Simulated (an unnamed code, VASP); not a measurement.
# AlAs in two plane-wave programs

One calculation is typed for both programs; each brings its own data sets and cutoff. How far apart do they land? The cell is taken from a series of VASP runs on this material, whose earlier steps may have relaxed, scaled or displaced it; both programs get it as it stands.

Method: plane waves, with VASP 6.6.1 beside it; elastic constants at LDA and zone-centre phonons at LDA, in the unnamed code.

### Step 1. The starting structure

Symmetry: F-43m, No. 216, cubic system. Conventional cell: a = 5.638 Å, b = 5.638 Å, c = 5.638 Å, α = 90.00°, β = 90.00°, γ = 90.00°. Nearest to As lie 4 Al at 2.44 Å. Al has 4 As at 2.44 Å nearest. Farther neighbours are not listed.

### Step 2. The unnamed code: elastic constants, LDA

The unnamed code runs on its default PAW (the set named soft_2) files.

Elastic constants are differences of stresses under small strains, so they test the stress and the mesh.

File input.yaml:

```yaml
crystal:
  lattice:
    - [0.0, 2.8190866333, 2.8190866333]
    - [2.8190866333, 0.0, 2.8190866333]
    - [2.8190866333, 2.8190866333, 0.0]
  atoms:
    - { symbol: As, position: [0.75, 0.75, 0.75] }
    - { symbol: Al, position: [0.0, 0.0, 0.0] }
hamiltonian:
  xc: lda
  pseudopotentials: { kind: paw }
kpoints:
  mp_grid: { grid: [8, 8, 8] }
scf:
  occupations: { method: gaussian, width: 0.03 }
elastic:
  mode: relaxed_ion
  stencil: two_point
output:
  forces: true
  stress: true
```

On the command line:

```sh
> dft run input.yaml --threads 4 --pin off --max-ram 9216MiB --backend cpu --events-out ev --progress --plain --runs-dir out
```

Numbers of over 12 decimals in the logs are rounded to 6 here.

What it wrote:

```text
Engine: dft, aarch64-unknown-linux-gnu
Pseudopotentials: kind: paw
Pseudopotential: As, paw, valence charge 15, recommended cutoff 420 eV (normal), As.paw
Pseudopotential: Al, paw, valence charge 3, recommended cutoff 420 eV (normal), Al.paw
Functional definition: SPW92
  exchange = slater_x
  correlation = pw_c
Crystal: 2 atoms, lattice volume = 44.808 Å³
Basis set: ecut = 420 eV, 893 PW (Γ)
Bands: 13, of which v1, the nominal top of the filled ones, is band 9 counted from 1 (8 counted from 0)
Symmetry: 24 space group operations
Space group: F-43m (ITA 216), of the structure as read, at distance tolerance 3.6e-5 Å
k-points: 29 of 512 (time reversal used)
Non-local potential: As, projectors of the file, l = 0: 2, l = 1: 2, l = 2: 3, l = 3: 1
Non-local potential: Al, projectors of the file, l = 0: 2, l = 1: 2, l = 2: 1
PAW form: soft (Blöchl's): semilocal exchange-correlation on the pseudo side does not see the compensation charge
PAW frozen core: As, regenerated for the run's functional, and the local potential with it (the file was generated under x = pbe(κ = 0.804, μ = 0.219515), c = pbe(β = 0.066725))
PAW frozen core: Al, regenerated for the run's functional, and the local potential with it (the file was generated under x = pbe(κ = 0.804, μ = 0.219515), c = pbe(β = 0.066725))
PAW one-centre angular grid: As, 590 points (default); XC on 64 Gauss nodes
PAW one-centre angular grid: Al, 110 points (default); XC on 64 Gauss nodes
Initial density: superposition of atomic densities (neutral atoms: chi_scale 0, normalization atom), corrected by the library's trained network
Initial wavefunctions: pseudopotential atomic-orbital guess
Functional: x = slater, c = lda
SCF iter   1: F=—  HF=-5287.490783 eV  |F-HF|=—  |Δ(HF+E_count)|=         —  Δρ=4.01e-3  dr2=3.85e-3  ethr=1.77e-3  ⟨swp⟩=5.9  Hψ=2320  notcnv=0
preconditioner: auto → none  [insulator: Δε(μ)=1.323 eV  Ē_g=9.922 eV  σ=0.030 eV  W_gap=1.00  n_scr=14 (ndim 8)  ℏωp=15.7 eV  f_vac=0.005  D(μ)=0.00/eV (n_scr^D=0)  ε∞_Penn≈3.5]
SCF iter   2: F=—  HF=-5287.489827 eV  |F-HF|=—  |Δ(HF+E_count)|=   9.56e-4  Δρ=1.99e-3  dr2=8.31e-4  ethr=2.14e-5  ⟨swp⟩=1.7  Hψ=658  notcnv=0
SCF iter   3: F=—  HF=-5287.489722 eV  |F-HF|=—  |Δ(HF+E_count)|=   1.05e-4  Δρ=1.81e-4  dr2=1.94e-5  ethr=4.62e-6  ⟨swp⟩=1.0  Hψ=377  notcnv=0
SCF iter   4: F=—  HF=-5287.489718 eV  |F-HF|=—  |Δ(HF+E_count)|=   4.71e-6  Δρ=2.34e-5  dr2=2.51e-7  ethr=1.08e-7  ⟨swp⟩=2.0  Hψ=465  notcnv=0
SCF iter   5: F=—  HF=-5287.489718 eV  |F-HF|=—  |Δ(HF+E_count)|=   4.16e-7  Δρ=7.24e-6  dr2=2.39e-8  ethr=1.40e-9  ⟨swp⟩=2.0  Hψ=638  notcnv=0
SCF iter   6: F=—  HF=-5287.489718 eV  |F-HF|=—  |Δ(HF+E_count)|=   2.47e-8  Δρ=2.89e-6  dr2=1.56e-9  ethr=1.33e-10  ⟨swp⟩=2.0  Hψ=638  notcnv=0
SCF iter   7: F=—  HF=-5287.489718 eV  |F-HF|=—  |Δ(HF+E_count)|=  1.84e-10  Δρ=9.28e-7  dr2=1.78e-10  ethr=8.64e-12  ⟨swp⟩=2.0  Hψ=638  notcnv=0
SCF iter   8: F=—  HF=-5287.489718 eV  |F-HF|=—  |Δ(HF+E_count)|=  2.91e-11  Δρ=2.80e-7  dr2=1.82e-11  ethr=9.91e-13 (applied; sched 1.00e-12)  ⟨swp⟩=1.0  Hψ=377  notcnv=0
SCF iter   9: F=—  HF=-5287.489718 eV  |F-HF|=—  |Δ(HF+E_count)|=  1.27e-11  Δρ=2.76e-8  dr2=1.75e-13  ethr=1.01e-13 (applied; sched 1.00e-12)  ⟨swp⟩=2.3  Hψ=584  notcnv=0
SCF iter  10: F=-5287.489718 eV  HF=-5287.489718 eV  |F-HF|=9.09e-13  |Δ(HF+E_count)|=    0.00e0  Δρ=2.22e-9  dr2=1.49e-15  ethr=1.00e-12  ⟨swp⟩=4.0  Hψ=1192  notcnv=0
SCF 1 converged in 10 iterations: F = -5287.489718 eV  dr2 = 1.49e-15
  greatest PAW one-centre occupation: 0.999 electrons in one spin orbital (limit 2), on the As atom at site 0 (counted from 0), in its partial waves of l = 2
Crystal: 2 atoms, lattice volume = 44.718 Å³
Symmetry: 8 space group operations
k-points: 59 of 512 (time reversal used)
Initial density: handed on by an earlier stage of this run
Initial wavefunctions: those handed on with the density
iter 1 solved again at ethr=5.40e-8 eV; its pass at ethr=3.10e-3 eV (dr2=9.72e-6 eV) is discarded
SCF iter   1: F=—  HF=-5287.489860 eV  |F-HF|=—  |Δ(HF+E_count)|=         —  Δρ=1.29e-4  dr2=1.02e-5  ethr=5.40e-8  ⟨swp⟩=2.0  Hψ=5179  notcnv=0
preconditioner: auto → none  [insulator: Δε(μ)=1.317 eV  Ē_g=9.937 eV  σ=0.030 eV  W_gap=1.00  n_scr=14 (ndim 8)  ℏωp=15.7 eV  f_vac=0.001  D(μ)=0.00/eV (n_scr^D=0)  ε∞_Penn≈3.5]
SCF iter   2: F=—  HF=-5287.489858 eV  |F-HF|=—  |Δ(HF+E_count)|=   2.49e-6  Δρ=5.50e-5  dr2=1.32e-6  ethr=5.40e-8  ⟨swp⟩=2.7  Hψ=1003  notcnv=0
SCF iter   3: F=—  HF=-5287.489858 eV  |F-HF|=—  |Δ(HF+E_count)|=   1.91e-7  Δρ=1.35e-5  dr2=1.12e-7  ethr=7.32e-9  ⟨swp⟩=2.3  Hψ=1271  notcnv=0
SCF iter   4: F=—  HF=-5287.489858 eV  |F-HF|=—  |Δ(HF+E_count)|=   5.52e-8  Δρ=4.09e-6  dr2=4.55e-9  ethr=6.24e-10  ⟨swp⟩=2.0  Hψ=1298  notcnv=0
SCF iter   5: F=—  HF=-5287.489858 eV  |F-HF|=—  |Δ(HF+E_count)|=  1.82e-12  Δρ=3.86e-7  dr2=4.60e-11  ethr=2.53e-11  ⟨swp⟩=1.9  Hψ=971  notcnv=0
SCF iter   6: F=—  HF=-5287.489858 eV  |F-HF|=—  |Δ(HF+E_count)|=  1.82e-12  Δρ=5.87e-8  dr2=7.27e-13  ethr=2.56e-13 (applied; sched 1.00e-12)  ⟨swp⟩=2.1  Hψ=951  notcnv=0
SCF iter   7: F=-5287.489858 eV  HF=-5287.489858 eV  |F-HF|=0.00e0  |Δ(HF+E_count)|=  9.09e-13  Δρ=4.52e-9  dr2=7.01e-15  ethr=1.00e-12  ⟨swp⟩=4.0  Hψ=2563  notcnv=0
[...]
SCF iter   6: F=—  HF=-5287.489677 eV  |F-HF|=—  |Δ(HF+E_count)|=   3.96e-9  Δρ=1.08e-6  dr2=8.76e-10  ethr=1.09e-11  ⟨swp⟩=2.0  Hψ=2090  notcnv=0
SCF iter   7: F=—  HF=-5287.489677 eV  |F-HF|=—  |Δ(HF+E_count)|=  3.55e-10  Δρ=2.37e-7  dr2=2.45e-11  ethr=4.86e-12  ⟨swp⟩=2.0  Hψ=2090  notcnv=0
SCF iter   8: F=—  HF=-5287.489677 eV  |F-HF|=—  |Δ(HF+E_count)|=  2.73e-12  Δρ=4.70e-8  dr2=1.01e-12  ethr=1.36e-13 (applied; sched 1.00e-12)  ⟨swp⟩=2.0  Hψ=1606  notcnv=0
SCF iter   9: F=-5287.489677 eV  HF=-5287.489677 eV  |F-HF|=0.00e0  |Δ(HF+E_count)|=  9.09e-13  Δρ=6.52e-9  dr2=1.70e-14  ethr=1.00e-12  ⟨swp⟩=4.3  Hψ=3764  notcnv=0
SCF 4 converged in 9 iterations: F = -5287.489677 eV  dr2 = 1.70e-14
relax step   1: F+E_penalty+E_count = -5287.48967696 eV  Δ(F+E_penalty+E_count) = +0.000e0 eV  max|allowed force component| = 1.570e-2 eV/Å  Δτ_max = 0.0000 Å  (9 SCF iters, accepted)
[...]
relax step   2: F+E_penalty+E_count = -5287.48968949 eV  Δ(F+E_penalty+E_count) = -1.254e-5 eV  max|allowed force component| = 3.760e-3 eV/Å  Δτ_max = 0.0006 Å  (6 SCF iters, accepted)
[...]
relax step   3: F+E_penalty+E_count = -5287.48969026 eV  Δ(F+E_penalty+E_count) = -7.627e-7 eV  max|allowed force component| = 2.908e-9 eV/Å  Δτ_max = 0.0002 Å  (6 SCF iters, accepted)
[...]
relax step   1: F+E_penalty+E_count = -5287.48967695 eV  Δ(F+E_penalty+E_count) = +0.000e0 eV  max|allowed force component| = 1.570e-2 eV/Å  Δτ_max = 0.0000 Å  (9 SCF iters, accepted)
[...]
relax step   2: F+E_penalty+E_count = -5287.48969025 eV  Δ(F+E_penalty+E_count) = -1.330e-5 eV  max|allowed force component| = 2.753e-9 eV/Å  Δτ_max = 0.0008 Å  (6 SCF iters, accepted)
iter 1 solved again at ethr=1.00e-12 eV; its pass at ethr=3.10e-3 eV (dr2=6.97e-14 eV) is discarded
SCF iter   1: F=—  HF=-5287.489690 eV  |F-HF|=—  |Δ(HF+E_count)|=         —  Δρ=1.18e-8  dr2=6.91e-14  ethr=1.00e-12  ⟨swp⟩=1.0  Hψ=7376  notcnv=0
SCF iter   2: F=-5287.489690 eV  HF=-5287.489690 eV  |F-HF|=1.82e-12  |Δ(HF+E_count)|=  9.09e-13  Δρ=4.81e-9  dr2=6.37e-15  ethr=1.00e-12  ⟨swp⟩=4.0  Hψ=3720  notcnv=0
SCF 10 converged in 2 iterations: F = -5287.489690 eV  dr2 = 6.37e-15
SCF converged after 10 iterations
Free energy (F): -5287.489718 eV
Harris-Foulkes:  -5287.489718 eV  (|F-HF|=9.09e-13)
Internal energy: -5287.489718 eV  (E = F + TS)
E sigma→0 (E₀):  -5287.489718 eV
Fermi energy:    6.918443 eV
--- Per-component energies (eV) ---
  E_band       = -270.333438
  E_kinetic    = 127.668002
  E_local      = -2113.184531  (includes V_loc(G=0)·N_el)
  E_nonlocal   = -654.093069
  E_hartree    = 1128.201070
  E_xc         = -118.561870
  E_vxc        = -109.264635  (∫ρ·V_xc dr)
  E_paw        = -2197.469743  (= ΣΔE_a)
  E_vpaw       = 222.138651  (= ΣTr[D̂ρ^β])
  E_aug_tail   = 0.000004  (compensation charges beyond the density's cutoff)
  E_ewald      = -1462.180528
  E_core_change = 2.130947  (= ΣΔE_core)
  E_smearing   = -0.000000  (= −TS)
  E_closure    = 0.000000  (closes the sum)
  Σ components = -5287.489718   (vs F -5287.489718, Δ=0.00e0)
--- Forces (eV/Å), atoms counted from 1 ---
  atom   1  As     0.00000000    -0.00000000    -0.00000000
  atom   2  Al    -0.00000000     0.00000000     0.00000000
  max |Σ_I F_I| component: 1.56e-16 eV/Å
--- Stress (GPa, compression-positive) ---
       -0.362008      -0.000000      -0.000000
       -0.000000      -0.362008       0.000000
       -0.000000       0.000000      -0.362008
  P = ⅓ Tr σ = -0.3620 GPa (-3.620 kbar)
--- Band table (eV; the first three rows and the last of 29) ---
  k-point 0: bands = [... 5 lower, -5.7240, 6.2527, 6.2527, 6.2527, 8.1961, 10.5406, 10.5406, 10.5406]
  k-point 1: bands = [... 5 lower, -5.5698, 4.7939, 6.0908, 6.0908, 8.9737, 10.8235, 10.8235, 10.9209]
  k-point 2: bands = [... 5 lower, -5.1419, 2.8184, 5.7718, 5.7718, 8.7982, 11.1603, 11.1603, 12.6477]
  k-point 28: bands = [... 5 lower, -3.7083, 1.1321, 3.0182, 3.3843, 10.5116, 11.8863, 11.9204, 12.2538]
--- Elastic constants: 2 strain directions × 2 members + reference (group order 24) ---
  dense FFT box of the reference and of every strained cell: 27×27×27
  strains applied: 11, 23; error gains: componentwise 1.00 (the most a stress slope's error grows in a printed constant), spectral 1.73 (1 for all six strains in a standard setting)
  C = ∂σ_k/∂η_j (tension-positive GPa; Voigt order 11 22 33 23 13 12):
       111.233     55.460     55.460      0.000     -0.000     -0.000
        55.460    111.233     55.460      0.000      0.000      0.000
        55.460     55.460    111.233      0.000      0.000     -0.000
        -0.000     -0.000     -0.000     53.658      0.000      0.000
         0.000      0.000     -0.000      0.000     53.658      0.000
        -0.000      0.000     -0.000      0.000      0.000     53.658
  reference stress σ⁰ (GPa):      0.362      0.362      0.362     -0.000      0.000      0.000
  C* (energy form; C + prestress term) asymmetry max|C*_kj − C*_jk| = 1.421e-14 GPa — a small one proves nothing (zero by symmetry where the batch's group is 432, −43m or m−3m); a large one is finite-difference/SCF noise where every solve meets its electron count
  moduli (Voigt/Reuss/Hill, GPa): K = 74.05/74.05/74.05   G = 43.35/39.18/41.26   E = 104.40   ν = 0.265
  mechanically stable: yes (min eigenvalue of sym C = 53.66 GPa)
  strain η (Voigt 11):  stress-route row diagonal C_11 = 111.23 GPa, energy-path curvature d²(F+E_count+ΔE)/dδ²/Ω₀ = 111.23 GPa
         δ    σ_11 (GPa)             F (eV)   n_scf  n_hpsi   n_pw
    -2.000e-3       0.1393       -5287.4898576       7   13779    893   relax 0 steps, max|allowed force component| 2.95e-17 eV/Å
     2.000e-3       0.5842       -5287.4894560       3    9602    893   relax 0 steps, max|allowed force component| 9.67e-17 eV/Å
  strain η (Voigt 23):  stress-route row diagonal C_44 = 53.66 GPa, energy-path curvature d²(F+E_count+ΔE)/dδ²/Ω₀ = 53.49 GPa
         δ    σ_23 (GPa)             F (eV)   n_scf  n_hpsi   n_pw
    -2.000e-3      -0.1073       -5287.4896903       2   11928    893   relax 3 steps, max|allowed force component| 2.91e-9 eV/Å
     2.000e-3       0.1073       -5287.4896903       2   11971    893   relax 2 steps, max|allowed force component| 2.75e-9 eV/Å
```

Wall time 10 s (4 threads of Arm Neoverse V1, shared host); peak memory 0.41 GiB; 38 s of CPU time.

(Part 1 of 3 ends here.)

[Lines on the potential files, build, host, timing and source positions are cut from VASP's logs without a mark.]

[Logs are printed without paths, hosts, clocks, repeated set-up lines and the standing remarks that a program may print on its own settings, such as how far it seeks lower states.]

[Hosts, paths, dates, database ids (printed as entryN), source tags and the programs' standing remarks are cut or masked in the printed files.]
